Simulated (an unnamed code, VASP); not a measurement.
## RbBr: VASP beside the unnamed code

One calculation is typed for both programs; each brings its own data sets and cutoff. How far apart do they land? The cell is taken from a series of VASP runs on this material, whose earlier steps may have relaxed, scaled or displaced it; both programs get it as it stands.

Calculated with the unnamed code; plane waves, with VASP 6.6.1 beside it; elastic constants at LDA.

### 1. Starting point

The structure is cubic, space group Fm-3m (No. 225). Conventional cell: a = 6.675 Å, b = 6.675 Å, c = 6.675 Å, α = 90.00°, β = 90.00°, γ = 90.00°. Nearest to Rb lie 6 Br at 3.34 Å. Br has 6 Rb at 3.34 Å nearest. Farther neighbours and most contacts between anions are not listed.

### 2. VASP: elastic constants, LDA

Elastic constants are differences of stresses under small strains, so they test the stress and the mesh.

Lines of VASP's logs that name or quote its potential files are left out.

INCAR

```
SYSTEM = RbBr
PREC = Accurate
ENCUT = 700
EDIFF = 1E-08
NELM = 100
ISMEAR = 0
SIGMA = 0.03
LREAL = .FALSE.
ALGO = Normal
GGA = CA
NBANDS = 14
LORBIT = 11
LWAVE = .FALSE.
LCHARG = .FALSE.
KPAR = 4
IBRION = 6
NFREE = 2
POTIM = 0.015
ISIF = 3
NSW = 1
```

POSCAR

```
RbBr
1.0
    0.0000000000      3.3372603100      3.3372603100
    3.3372603100      0.0000000000      3.3372603100
    3.3372603100      3.3372603100      0.0000000000
Rb Br
1 1
Direct
    0.0000000000      0.0000000000      0.0000000000
    0.5000000000      0.5000000000      0.5000000000
```

KPOINTS

```
Automatic mesh
0
Gamma
6 6 6
0 0 0
```

PAW data sets: Rb_sv and Br (LDA family, release 64).

The run is started by

```
mpirun -np 4 vasp_std
```

Numbers of over 12 decimals in the logs are rounded to 6 here.

The log of the run:

```text
[banner, memory and clock lines left out]
running    4 mpi-ranks, on    1 nodes
 distrk:  each k-point on    1 cores,    4 groups
 distr:  one band on    1 cores,    1 groups

 POSCAR found type information on POSCAR RbBr
 POSCAR found :  2 types and       2 ions
 LDA part: xc-table for (Slater(with rela. corr.)+CA(PZ))
 , standard interpolation
 POSCAR, INCAR and KPOINTS ok, starting setup
 FFT: planning ... GRIDC
 FFT: planning ... GRID_SOFT
 FFT: planning ... GRID
 WAVECAR not read
 entering main loop
       N       E                     dE             d eps       ncg     rms          rms(c)
DAV:   1     0.914134166384E+02    0.91413E+02   -0.77905E+03   448   0.123E+03
DAV:   2    -0.294178345233E+00   -0.91708E+02   -0.82580E+02   616   0.186E+02
DAV:   3    -0.672750419617E+01   -0.64333E+01   -0.63886E+01   574   0.514E+01
DAV:   4    -0.693633365333E+01   -0.20883E+00   -0.20874E+00   666   0.800E+00
DAV:   5    -0.693801391967E+01   -0.16803E-02   -0.16802E-02   582   0.787E-01    0.345E+00
DAV:   6    -0.674496661817E+01    0.19305E+00   -0.24926E-01   520   0.240E+00    0.233E+00
DAV:   7    -0.671814903858E+01    0.26818E-01   -0.91525E-02   568   0.155E+00    0.103E+00
DAV:   8    -0.671874189972E+01   -0.59286E-03   -0.72245E-03   504   0.489E-01    0.747E-02
DAV:   9    -0.671881944368E+01   -0.77544E-04   -0.33253E-04   622   0.945E-02    0.497E-02
DAV:  10    -0.671887126840E+01   -0.51825E-04   -0.57307E-05   484   0.462E-02    0.803E-03
DAV:  11    -0.671887190228E+01   -0.63389E-06   -0.91694E-06   544   0.157E-02    0.399E-03
DAV:  12    -0.671887188086E+01    0.21424E-07   -0.19787E-06   508   0.792E-03    0.156E-03
DAV:  13    -0.671887186706E+01    0.13803E-07   -0.54944E-08   608   0.165E-03    0.626E-04
DAV:  14    -0.671887185725E+01    0.98046E-08   -0.43296E-08   526   0.119E-03
   1 F= -.67188719E+01 E0= -.67188719E+01  d E =-.624891E-25
[... from here on, the cycles between the ionic steps are left out ...]
   2 F= -.67166660E+01 E0= -.67166660E+01  d E =-.309424E-18
   3 F= -.67162379E+01 E0= -.67162379E+01  d E =-.707032E-20
   9 F= -.67186749E+01 E0= -.67186749E+01  d E =-.456219E-23
  10 F= -.67186749E+01 E0= -.67186749E+01  d E =-.459470E-23
  11 F= -.67186749E+01 E0= -.67186749E+01  d E =-.463954E-23
  12 F= -.67186749E+01 E0= -.67186749E+01  d E =-.460333E-23
  13 F= -.67186749E+01 E0= -.67186749E+01  d E =-.459763E-23
  14 F= -.67187023E+01 E0= -.67187023E+01  d E =-.631899E-25
  15 F= -.67187024E+01 E0= -.67187024E+01  d E =-.624555E-25
  16 F= -.67187031E+01 E0= -.67187031E+01  d E =-.632269E-25
 Finite differences progress:
  Degree of freedom:   8/  8
  Displacement:        1/  2
  Total:              15/ 16
 bond charge predicted
       N       E                     dE             d eps       ncg     rms          rms(c)
DAV:   1    -0.671645022817E+01    0.22528E-02   -0.95395E-01   846   0.422E+00    0.272E-01
DAV:   2    -0.671879742202E+01   -0.23472E-02   -0.25591E-02   990   0.787E-01    0.975E-02
DAV:   3    -0.671873681119E+01    0.60611E-04   -0.22868E-04  1162   0.848E-02    0.674E-02
DAV:   4    -0.671870170029E+01    0.35111E-04   -0.15818E-04  1020   0.665E-02    0.210E-02
DAV:   5    -0.671870316951E+01   -0.14692E-05   -0.22190E-05   930   0.243E-02    0.469E-03
DAV:   6    -0.671870315850E+01    0.11011E-07   -0.91072E-07  1068   0.570E-03    0.281E-03
DAV:   7    -0.671870306435E+01    0.94143E-07   -0.29598E-07   966   0.311E-03    0.150E-03
DAV:   8    -0.671870307205E+01   -0.77002E-08   -0.49691E-08  1002   0.109E-03
  17 F= -.67187031E+01 E0= -.67187031E+01  d E =-.629341E-25
 Finite differences progress:
  Degree of freedom:   8/  8
  Displacement:        2/  2
  Total:              16/ 16
```

Parts of OUTCAR (step 2):

```text
ion  position               nearest neighbor table
   1  0.000  0.000  0.000-   2 3.34   2 3.34   2 3.34   2 3.34   2 3.34   2 3.34
   2  0.500  0.500  0.500-   1 3.34   1 3.34   1 3.34   1 3.34   1 3.34   1 3.34

  LATTYP: Found a face centered cubic cell.
 ALAT       =     6.6745206200

 Subroutine GETGRP returns: Found 48 space group operations
 (whereof 48 operations were pure point group operations)

The static configuration has the point symmetry O_h .

 Found     16 irreducible k-points:

   k-points           NKPTS =     16   k-points in BZ     NKDIM =     16   number of bands    NBANDS=     14

   dimension x,y,z NGX =    42 NGY =   42 NGZ =   42
   dimension x,y,z NGXF=    84 NGYF=   84 NGZF=   84

   ENCUT  =  700.0 eV  51.45 Ry    7.17 a.u.  10.18 10.18 10.18*2*pi/ulx,y,z

   NELECT =      16.0000    total number of electrons

 k-points in reciprocal lattice and weights: Automatic mesh
   0.00000000  0.00000000  0.00000000       0.005
   0.16666667  0.00000000  0.00000000       0.037
   0.33333333  0.00000000  0.00000000       0.037
   0.50000000  0.00000000  0.00000000       0.019
   0.16666667  0.16666667  0.00000000       0.028
   0.33333333  0.16666667  0.00000000       0.111
   0.50000000  0.16666667  0.00000000       0.111
  -0.33333333  0.16666667  0.00000000       0.111
  -0.16666667  0.16666667  0.00000000       0.056
[...]
-0.33333333  0.33333333  0.16666667       0.111
  -0.33333333  0.50000000  0.16666667       0.056

 average (electrostatic) potential at core
       1 -36.9759       2 -70.6053

 E-fermi :  -1.4140

 k-point     1 :       0.0000    0.0000    0.0000
  band No.  band energies     occupation
    ...
      4      -9.8974      2.00000
      5      -9.8974      2.00000
      6      -1.6255      2.00000
      7      -1.6255      2.00000
      8      -1.6254      2.00000
      9       2.5346      0.00000
     10       5.4068      0.00000
     11       5.4069      0.00000
     12       5.4069      0.00000
     13       6.4165      0.00000
    ...

 k-point     2 :       0.1667    0.0000    0.0000
  band No.  band energies     occupation
    ...
      4      -9.8997      2.00000
      5      -9.8799      2.00000
      6      -2.0089      2.00000
      7      -1.7494      2.00000
      8      -1.7493      2.00000
      9       3.2571      0.00000
     10       5.2626      0.00000
     11       5.7660      0.00000
     12       5.7660      0.00000
     13       6.8855      0.00000
    ...

 k-point     3 :       0.3333    0.0000    0.0000
  band No.  band energies     occupation
    ...
      4      -9.9044      2.00000
      5      -9.8453      2.00000
      6      -2.5937      2.00000
      7      -1.9772      2.00000
      8      -1.9771      2.00000
      9       4.5356      0.00000
     10       5.5313      0.00000
     11       6.7685      0.00000
     12       6.7685      0.00000
     13       8.0387      0.00000
    ...

  Total        0.0047304      0.0020338      0.0020338      0.0000000      0.0000000     -0.0000000
  in kB        0.1019547      0.0438354      0.0438354      0.0000000      0.0000000     -0.0000000
  external PRESSURE =       0.0632085 kB  Pullay stress =       0.0000000 kB

  energy-cutoff  :      700.00
  volume of cell :       74.34
      direct lattice vectors                 reciprocal lattice vectors
     0.000000000  3.337260310  3.337260310    -0.149823494  0.149823494  0.149823494
     3.337260310  0.000000000  3.337260310     0.149823494 -0.149823494  0.149823494
     3.337260310  3.337260310  0.000000000     0.149823494  0.149823494 -0.149823494

 POSITION                                       TOTAL-FORCE (eV/Angst)
 -----------------------------------------------------------------------------------
      0.00000      0.00000      0.00000        -0.022567      0.000000      0.000000
      3.32226      3.33726      3.33726         0.022567      0.000000      0.000000
 -----------------------------------------------------------------------------------
    total drift:                               -0.000068      0.000000      0.000000

  FREE ENERGIE OF THE ION-ELECTRON SYSTEM (eV)
  ---------------------------------------------------
  free  energy   TOTEN  =        -6.7187030721 eV

  energy  without entropy=       -6.7187030721  energy(sigma->0) =       -6.71870307

  SYMMETRIZED ELASTIC MODULI (kBar)
 Direction    XX          YY          ZZ          XY          YZ          ZX
 --------------------------------------------------------------------------------
 XX         464.4071     45.5843     45.5843     -0.0000     -0.0000     -0.0000
 YY          45.5843    464.4071     45.5843      0.0000      0.0000      0.0000
 ZZ          45.5843     45.5843    464.4071     -0.0000      0.0000     -0.0000
 XY          -0.0000      0.0000     -0.0000     38.3572      0.0000      0.0000
 YZ          -0.0000      0.0000      0.0000      0.0000     38.3572      0.0000
 ZX          -0.0000      0.0000     -0.0000      0.0000      0.0000     38.3572
 --------------------------------------------------------------------------------

 Eigenvectors and eigenvalues of the dynamical matrix
 ----------------------------------------------------

   1 f  =    2.985513 THz    18.758533 2PiTHz   99.586001 cm-1    12.347085 meV
             X         Y         Z           dx          dy          dz
      0.000000  0.000000  0.000000     0.000000    0.695567    0.000000
      3.337260  3.337260  3.337260     0.000000   -0.718461    0.000000

   2 f  =    2.985513 THz    18.758533 2PiTHz   99.586001 cm-1    12.347085 meV
             X         Y         Z           dx          dy          dz
      0.000000  0.000000  0.000000    -0.695567    0.000000    0.000000
      3.337260  3.337260  3.337260     0.718461    0.000000    0.000000

   3 f  =    2.985513 THz    18.758533 2PiTHz   99.586001 cm-1    12.347085 meV
             X         Y         Z           dx          dy          dz
      0.000000  0.000000  0.000000     0.000000    0.000000   -0.695567
      3.337260  3.337260  3.337260     0.000000    0.000000    0.718461

   4 f/i=    0.001902 THz     0.011952 2PiTHz    0.063449 cm-1     0.007867 meV
             X         Y         Z           dx          dy          dz
      0.000000  0.000000  0.000000     0.718461    0.000000    0.000000
      3.337260  3.337260  3.337260     0.695567    0.000000    0.000000

   5 f/i=    0.001902 THz     0.011952 2PiTHz    0.063449 cm-1     0.007867 meV
             X         Y         Z           dx          dy          dz
      0.000000  0.000000  0.000000     0.000000   -0.718461    0.000000
      3.337260  3.337260  3.337260     0.000000   -0.695567    0.000000

   6 f/i=    0.001902 THz     0.011952 2PiTHz    0.063449 cm-1     0.007867 meV
             X         Y         Z           dx          dy          dz
      0.000000  0.000000  0.000000     0.000000    0.000000    0.718461
      3.337260  3.337260  3.337260     0.000000    0.000000    0.695567

 ELASTIC MODULI CONTR FROM IONIC RELAXATION (kBar)
 Direction    XX          YY          ZZ          XY          YZ          ZX
 --------------------------------------------------------------------------------
 XX           0.0000      0.0000      0.0000      0.0000      0.0000      0.0000
 YY           0.0000      0.0000      0.0000      0.0000      0.0000      0.0000
 ZZ           0.0000      0.0000      0.0000      0.0000      0.0000      0.0000
 XY           0.0000      0.0000      0.0000      0.0000      0.0000      0.0000
 YZ           0.0000      0.0000      0.0000      0.0000      0.0000      0.0000
 ZX           0.0000      0.0000      0.0000      0.0000      0.0000      0.0000
 --------------------------------------------------------------------------------

 TOTAL ELASTIC MODULI (kBar)
 Direction    XX          YY          ZZ          XY          YZ          ZX
 --------------------------------------------------------------------------------
 XX         464.4071     45.5843     45.5843     -0.0000     -0.0000     -0.0000
 YY          45.5843    464.4071     45.5843      0.0000      0.0000      0.0000
 ZZ          45.5843     45.5843    464.4071     -0.0000      0.0000     -0.0000
 XY          -0.0000      0.0000     -0.0000     38.3572      0.0000      0.0000
 YZ          -0.0000      0.0000      0.0000      0.0000     38.3572      0.0000
 ZX          -0.0000      0.0000     -0.0000      0.0000      0.0000     38.3572
 --------------------------------------------------------------------------------

 total charge
# of ion       s       p       d       tot
------------------------------------------
    1        1.942   5.334   0.030   7.306
    2        1.602   3.287   0.002   4.891
--------------------------------------------------
tot          3.544   8.621   0.032  12.197

[... 3 further parts left out ...]
```

CONTCAR:

```
RbBr
   1.00000000000000
     0.0000000000000000    3.3372603100000000    3.3372603100000000
     3.3372603100000000    0.0000000000000000    3.3372603100000000
     3.3372603100000000    3.3372603100000000    0.0000000000000000
  Rb              Br
     1     1
Direct
     0.0000000000000000    0.0000000000000000    0.0000000000000000
     0.5022473524098574    0.4977526475901425    0.4977526475901425
```

[end of part 1 of 2]

[Lines on the potential files, build, host, timing and source positions are cut from VASP's logs without a mark.]

[Logs are printed without paths, hosts, clocks, repeated set-up lines and the standing remarks that a program may print on its own settings, such as how far it seeks lower states.]

[Hosts, paths, dates, database ids (printed as entryN), source tags and the programs' standing remarks are cut or masked in the printed files.]
